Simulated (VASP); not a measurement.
# ZnAg: single point with PBEsol

Crystal: ZnAg.

```xyz
2
Lattice="3.1975 0.0000 0.0000 0.0000 3.1975 0.0000 0.0000 0.0000 3.1975" Properties=species:S:1:pos:R:3 pbc="T T T"
Zn    1.5988    1.5988    1.5988
Ag    0.0000    0.0000    0.0000
```

- Program: VASP 6.6.1
- Task: single point
- Functional: PBEsol
- Potentials or basis: VASP PAW PBE potentials, release 64 (Zn, Ag)
- Cutoff: 520 eV
- k mesh: 9 × 9 × 9
- Occupations: methfessel-paxton, width 0.1 eV
- Spin: no spin polarisation

```json
{
 "Pressure": "-6.8 GPa",
 "Band gap on the k mesh": "zero (an odd number of electrons rules out a gap without spin polarisation)"
}
```

Levels at points of the mesh, in eV from the Fermi level:
```
           k point  band 7  band 8  band 9  band 10  band 11  band 12  band 13  band 14  band 15  band 16
(0.00, 0.00, 0.00)   -5.43   -5.43   -4.35    -4.35    -4.35     5.11     5.11     5.11     9.63    10.71
```

It took 5.1 s on 1 thread of Intel(R) Xeon(R) 6975P-C (Granite Rapids), on a shared host, peak memory 0.15 GiB.

Caveat: the cell stands under tension; the PAW data sets were made with another functional, which shifts forces and pressure a little.
